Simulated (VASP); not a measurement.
# InAg3 (P4/mmm) in VASP: single point with PBEsol

Aim: the single point of InAg3 with PBEsol.

Program: VASP 6.6.1. These are calculated values, not measurements. Logs are shortened: lines on timing, memory, paths and dates and some standing lists are left out, and cuts for length are marked.

### Step 1. The cell of the first run

The structure is tetragonal, space group P4/mmm (No. 123). The conventional cell has a = 4.386 Å, b = 4.386 Å, c = 3.989 Å, α = 90.00°, β = 90.00°, γ = 90.00°. Within 4.0 Å of In (site symmetry 4/mmm) lie 12 Ag at 2.96 to 3.10 Å and 2 In at 3.99 Å. Within 4.0 Å of Ag (site symmetry mmm) lie 4 In at 2.96 Å and 10 Ag at 2.96 to 3.99 Å. Within 4.0 Å of Ag (site symmetry 4/mmm) lie 10 Ag at 2.96 to 3.99 Å and 4 In at 3.10 Å.

### Step 2. Single point, PBEsol (biaxial strain in the a-b plane: +6.0 %)

Contents of INCAR:

```
SYSTEM = InAg3
PREC = Accurate
ENCUT = 520
EDIFF = 1E-7
ISMEAR = 0
SIGMA = 0.1
LREAL = .FALSE.
LASPH = .TRUE.
NELM = 100
ALGO = Fast
ISIF = 2
LWAVE = .FALSE.
LCHARG = .FALSE.
GGA = PS
NBANDS = 31
```

Contents of KPOINTS:

```
regular mesh
0
G
  12 12 12
  0 0 0
```

Contents of POSCAR:

```
InAg3
1.0
    4.3864561607      0.0000000000      0.0000000000
    0.0000000000      4.3864561607      0.0000000000
    0.0000000000      0.0000000000      3.9891922065
In Ag
1 3
Direct
    0.0000000000      0.0000000000      0.0000000000
    0.0000000000      0.5000000000      0.5000000000
    0.5000000000      0.0000000000      0.5000000000
    0.5000000000      0.5000000000      0.0000000000
```

Potentials or basis: VASP PAW PBE potentials, release 64 (In_d, Ag).

Command:

```
$ cat potpaw_PBE.64/In_d/POTCAR potpaw_PBE.64/Ag/POTCAR > POTCAR
$ mpirun -np 1 vasp_std > vasp.out
```

OUTCAR:

```text
SYSTEM = InAg3
   PREC = Accurate
   ENCUT = 520
   EDIFF = 1E-7
   ISMEAR = 0
   LREAL = .FALSE.
   LASPH = .TRUE.
   NELM = 100
   ISIF = 2
   GGA = PS

 ion  position               nearest neighbor table
   1  0.000  0.000  0.000-   2 2.96   3 2.96   2 2.96   3 2.96   2 2.96   2 2.96   3 2.96   3 2.96
                             4 3.10   4 3.10   4 3.10   4 3.10
   2  0.000  0.500  0.500-   1 2.96   4 2.96   1 2.96   4 2.96   1 2.96   1 2.96   4 2.96   4 2.96
                             3 3.10   3 3.10   3 3.10   3 3.10
   3  0.500  0.000  0.500-   1 2.96   4 2.96   1 2.96   4 2.96   4 2.96   4 2.96   1 2.96   1 2.96
                             2 3.10   2 3.10   2 3.10   2 3.10
   4  0.500  0.500  0.000-   2 2.96   3 2.96   2 2.96   3 2.96   3 2.96   3 2.96   2 2.96   2 2.96
                             1 3.10   1 3.10   1 3.10   1 3.10

  LATTYP: Found a simple tetragonal cell.
 ALAT       =     4.3864561607
 C/A-ratio  =     0.9094339623

  Lattice vectors:

 A1 = (   4.3864561607,   0.0000000000,   0.0000000000)
 A2 = (   0.0000000000,   4.3864561607,   0.0000000000)
 A3 = (   0.0000000000,   0.0000000000,   3.9891922065)

Analysis of symmetry for initial positions (statically):
=====================================================================
 Subroutine PRICEL returns:
 Original cell was already a primitive cell.

 Routine SETGRP: Setting up the symmetry group for a
 simple tetragonal supercell.

 Subroutine GETGRP returns: Found 16 space group operations
 (whereof 16 operations were pure point group operations)
 out of a pool of 16 trial point group operations.

The static configuration has the point symmetry D_4h.

Analysis of symmetry for dynamics (positions and initial velocities):
=====================================================================
 Subroutine PRICEL returns:
 Original cell was already a primitive cell.

 Routine SETGRP: Setting up the symmetry group for a
 simple tetragonal supercell.

 Subroutine GETGRP returns: Found 16 space group operations
 (whereof 16 operations were pure point group operations)
 out of a pool of 16 trial point group operations.

The dynamic configuration has the point symmetry D_4h.

 Subroutine INISYM returns: Found 16 space group operations
 (whereof 16 operations are pure point group operations),
 and found     1 'primitive' translations

----------------------------------------------------------------------------------------

                                     Primitive cell

  volume of cell :      76.7560

  direct lattice vectors                    reciprocal lattice vectors
     4.386456161  0.000000000  0.000000000     0.227974466  0.000000000  0.000000000
     0.000000000  4.386456161  0.000000000     0.000000000  0.227974466  0.000000000
     0.000000000  0.000000000  3.989192206     0.000000000  0.000000000  0.250677317

  length of vectors
     4.386456161  4.386456161  3.989192206     0.227974466  0.227974466  0.250677317

  position of ions in fractional coordinates (direct lattice)
     0.000000000  0.000000000  0.000000000
     0.000000000  0.500000000  0.500000000
     0.500000000  0.000000000  0.500000000
     0.500000000  0.500000000  0.000000000

  ion indices of the primitive-cell ions
   primitive index   ion index
                 1           1
                 2           2
                 3           3
                 4           4

----------------------------------------------------------------------------------------

 KPOINTS: regular mesh

Automatic generation of k-mesh.
 Grid dimensions read from file:
 generate k-points for:   12   12   12

 Generating k-lattice:

  Cartesian coordinates                     Fractional coordinates (reciprocal lattice)
     0.018997872  0.000000000  0.000000000     0.083333333  0.000000000  0.000000000
     0.000000000  0.018997872  0.000000000     0.000000000  0.083333333  0.000000000
     0.000000000  0.000000000  0.020889776     0.000000000  0.000000000  0.083333333

  Length of vectors
     0.018997872  0.018997872  0.020889776

  Shift w.r.t. Gamma in fractional coordinates (k-lattice)
     0.000000000  0.000000000  0.000000000

 Subroutine IBZKPT returns following result:
 ===========================================

 Found    196 irreducible k-points:

 Following reciprocal coordinates:
            Coordinates               Weight
  0.000000  0.000000  0.000000      1.000000
  0.083333  0.000000  0.000000      4.000000
  0.166667  0.000000  0.000000      4.000000
  0.250000  0.000000  0.000000      4.000000
  0.333333  0.000000  0.000000      4.000000
  0.416667  0.000000  0.000000      4.000000
[... 16 lines left out ...]
  0.333333  0.333333  0.000000      4.000000
  0.416667  0.333333  0.000000      8.000000
 [... further k-points ...]
   k-points           NKPTS =    196   k-points in BZ     NKDIM =    196   number of bands    NBANDS=     31
   number of dos      NEDOS =    301   number of ions     NIONS =      4
   total plane-waves  NPLWV =  38880
   dimension x,y,z NGX =    36 NGY =   36 NGZ =   30
   dimension x,y,z NGXF=    72 NGYF=   72 NGZF=   60
   ions per type =               1   3
   NGX,Y,Z   is equivalent  to a cutoff of  13.64, 13.64, 12.50 a.u.
   NGXF,Y,Z  is equivalent  to a cutoff of  27.29, 27.29, 25.00 a.u.
 SYSTEM =  InAg3
   PREC   = accura    normal or accurate (medium, high low for compatibility)
   ISTART =      0    job   : 0-new  1-cont  2-samecut
   ICHARG =      2    charge: 1-file 2-atom 10-const
   ISPIN  =      1    spin polarized calculation?
   LNONCOLLINEAR =      F non collinear calculations
   LSORBIT =      F    spin-orbit coupling
   LASPH  =      T    aspherical Exc in radial PAW
   ENCUT  =  520.0 eV  38.22 Ry    6.18 a.u.   8.16  8.16  7.42*2*pi/ulx,y,z
   NELM   =    100;   NELMIN=  2; NELMDL= -5     # of ELM steps
   EDIFF  = 0.1E-06   stopping-criterion for ELM
   LREAL  =      F    real-space projection
   EDIFFG = 0.1E-05   stopping-criterion for IOM
   NSW    =      0    number of steps for IOM
   IBRION =     -1    ionic relax: 0-MD 1-quasi-New 2-CG
   NFREE  =      0    steps in history (QN), initial steepest desc. (CG)
   ISIF   =      2    stress and relaxation
   ISYM   =      2    0-nonsym 1-usesym 2-fastsym
   POTIM  = 0.5000    time-step for ionic-motion
   TEBEG  =    0.0;   TEEND  =   0.0 temperature during run
   PSTRESS=    0.0 pullay stress
   NELECT =      46.0000    total number of electrons
   NUPDOWN=      -1.0000    fix difference up-down
   EMIN   =  10.00;   EMAX   =-10.00  energy-range for DOS
   EFERMI =   0.00;   METHOD = LEGACY
   ISMEAR =     0;   SIGMA  =   0.10  broadening in eV -4-tet -1-fermi 0-gaus
   EFERMI_NEDOS =   21; number of points for ismear=-14 and -15
   IALGO  =     68    algorithm
   IMIX   =      4    mixing-type and parameters
     AMIX     =   0.40;   BMIX     =  1.00
     AMIX_MAG =   1.60;   BMIX_MAG =  1.00
  volume/ion in A,a.u.               =      19.19       129.49
  Fermi-wavevector in a.u.,A,eV,Ry     =   1.380246  2.608287 25.920185  1.905080
  Thomas-Fermi vector in A             =   2.505141
   LORBIT       =      0    0 simple, 1 ext, 2 COOP (PROOUT), +10 PAW based schemes
   GGA     = PS    functional components
   LHFCALC =     F    Hartree Fock is set to
   AEXX    =    0.0000 exact exchange contribution
   IVDW    =     0    specifies the selected vdW correction
   LEPSILON=     F    determine dielectric tensor
   LRPA    =     F    only Hartree local field effects (RPA)
 non-spin polarized calculation
 RMM-DIIS sequential band-by-band and
 Gauss-broadening in eV      SIGMA  =   0.10
  energy-cutoff  :      520.00
  volume of cell :       76.76
 maximum number of plane-waves:      2092
 NGX is ok and might be reduce to    36
   NGX = 17   NGY = 17   NGZ = 15

 number of electron      45.9999999 magnetization

 Free energy of the ion-electron system (eV)
  ---------------------------------------------------
  ext. energy  EPLUGINS =         0.00000000
  ---------------------------------------------------
  free energy    TOTEN  =       -13.00624832 eV

  energy without entropy =      -12.99998270  energy(sigma->0) =      -13.00311551

 E-fermi :   8.1080     XC(G=0): -11.8064

 val. band max:        8.1026211310   @ k =   0.2500   0.1667   0.2500
 cond. band min:       8.1123863339   @ k =   0.3333   0.2500   0.2500
 fundamental gap:      0.0097652030
 Fermi energy:         8.1080408511

 k-point     1 :       0.0000    0.0000    0.0000
  band No.  band energies     occupation
      1      -6.4747      2.00000
      2      -6.4537      2.00000
      3      -6.4411      2.00000
      4      -6.4411      2.00000
      5      -6.4105      2.00000
      6      -0.7563      2.00000
[... 23 lines left out ...]
     30      16.4864      0.00000
     31      17.3348      0.00000

 k-point     2 :       0.0833    0.0000    0.0000
  band No.  band energies     occupation
      1      -6.4731      2.00000
      2      -6.4508      2.00000
      3      -6.4409      2.00000
      4      -6.4397      2.00000
      5      -6.4100      2.00000
      6      -0.6983      2.00000
[... 23 lines left out ...]
     30      16.4125      0.00000
     31      17.1233      0.00000

 k-point     3 :       0.1667    0.0000    0.0000
  band No.  band energies     occupation
      1      -6.4692      2.00000
      2      -6.4427      2.00000
      3      -6.4402      2.00000
      4      -6.4360      2.00000
      5      -6.4087      2.00000
      6      -0.5266      2.00000
[... 23 lines left out ...]
     30      16.0248      0.00000
     31      16.6464      0.00000

 k-point     4 :       0.2500    0.0000    0.0000
  band No.  band energies     occupation
      1      -6.4645      2.00000
      2      -6.4393      2.00000
      3      -6.4311      2.00000
      4      -6.4308      2.00000
      5      -6.4070      2.00000
      6      -0.2487      2.00000
[... 635 lines left out ...]
     30      17.0664      0.00000
     31      17.6244      0.00000

 k-point    23 :       0.3333    0.3333    0.0000
  band No.  band energies     occupation
      1      -6.4448      2.00000
      2      -6.4246      2.00000
      3      -6.4238      2.00000
      4      -6.4175      2.00000
      5      -6.3920      2.00000
      6       0.8253      2.00000
[... 23 lines left out ...]
     30      16.2410      0.00000
     31      16.8821      0.00000

 k-point    24 :       0.4167    0.3333    0.0000
  band No.  band energies     occupation
      1      -6.4417      2.00000
      2      -6.4239      2.00000
      3      -6.4207      2.00000
      4      -6.4207      2.00000
      5      -6.3844      2.00000
      6       1.1017      2.00000
[... 23 lines left out ...]
     30      16.4358      0.00000
     31      17.5284      0.00000

 [... further k-points ...]

------------------------ aborting loop because EDIFF is reached ----------------------------------------

  FORCE on cell =-STRESS in cart. coord.  units (eV):
  Direction    XX          YY          ZZ          XY          YZ          ZX
  --------------------------------------------------------------------------------------
  -------------------------------------------------------------------------------------
  Total       -3.2122789     -3.2122789     -2.9106470      0.0000000      0.0000000     -0.0000000
  in kB      -67.0519291    -67.0519291    -60.7557760      0.0000000      0.0000000     -0.0000000
  external PRESSURE =     -64.9532114 kB  Pullay stress =       0.0000000 kB

 VOLUME and BASIS-vectors are now :
 -----------------------------------------------------------------------------
  energy-cutoff  :      520.00
  volume of cell :       76.76
      direct lattice vectors                 reciprocal lattice vectors
     4.386456161  0.000000000  0.000000000     0.227974466  0.000000000  0.000000000
     0.000000000  4.386456161  0.000000000     0.000000000  0.227974466  0.000000000
     0.000000000  0.000000000  3.989192206     0.000000000  0.000000000  0.250677317

 POSITION                                       TOTAL-FORCE (eV/Angst)
 -----------------------------------------------------------------------------------
      0.00000      0.00000      0.00000         0.000000      0.000000      0.000000
      0.00000      2.19323      1.99460         0.000000      0.000000      0.000000
      2.19323      0.00000      1.99460         0.000000      0.000000      0.000000
      2.19323      2.19323      0.00000         0.000000      0.000000      0.000000
 -----------------------------------------------------------------------------------
    total drift:                                0.000000      0.000000      0.000000

  FREE ENERGIE OF THE ION-ELECTRON SYSTEM (eV)
  ---------------------------------------------------
  free  energy   TOTEN  =       -13.0062483248 eV

  energy  without entropy=      -12.9999826965  energy(sigma->0) =      -13.00311551
```

It took 4.2 min on 1 thread of Intel Xeon Platinum 8488C (Sapphire Rapids), shared host; peak memory 0.49 GiB.

What came out:

```
Free energy            : -13.0062 eV
Pressure               : -6.5 GPa
Band gap on the k mesh : zero (bands 23 and 24 overlap by 4.58 eV)
```

Stress tensor (GPa, compression positive):
```
-6.71  0.00  0.00
 0.00 -6.71  0.00
 0.00  0.00 -6.08
```

Levels at points of the mesh, in eV from the Fermi level:
| k point | band 21 | band 22 | band 23 | band 24 | band 25 | band 26 |
| --- | --- | --- | --- | --- | --- | --- |
| (0.00, 0.00, 0.00) | -3.11 | -0.53 | -0.53 | 0.90 | 2.30 | 3.69 |
| (0.50, 0.00, 0.00) | -3.68 | -3.11 | 2.43 | 2.95 | 3.57 | 3.74 |
| (0.50, 0.50, 0.00) | -3.29 | -2.65 | -1.98 | -1.98 | 5.79 | 6.25 |
| (0.00, 0.00, 0.50) | -3.90 | -3.42 | 2.60 | 3.25 | 3.25 | 4.07 |
| (0.50, 0.00, 0.50) | -2.94 | -2.20 | -1.57 | -1.48 | 4.87 | 5.02 |
| (0.50, 0.50, 0.50) | -2.21 | -1.96 | -1.96 | -0.65 | -0.57 | 1.66 |

Caveat: the cell differs from its parent crystal (biaxial strain in the a-b plane: +6.0 %); the cell stands under tension; the PAW data sets were made with another functional, which shifts forces and pressure a little; spin-orbit coupling is left out, which moves the levels of the heavy elements.
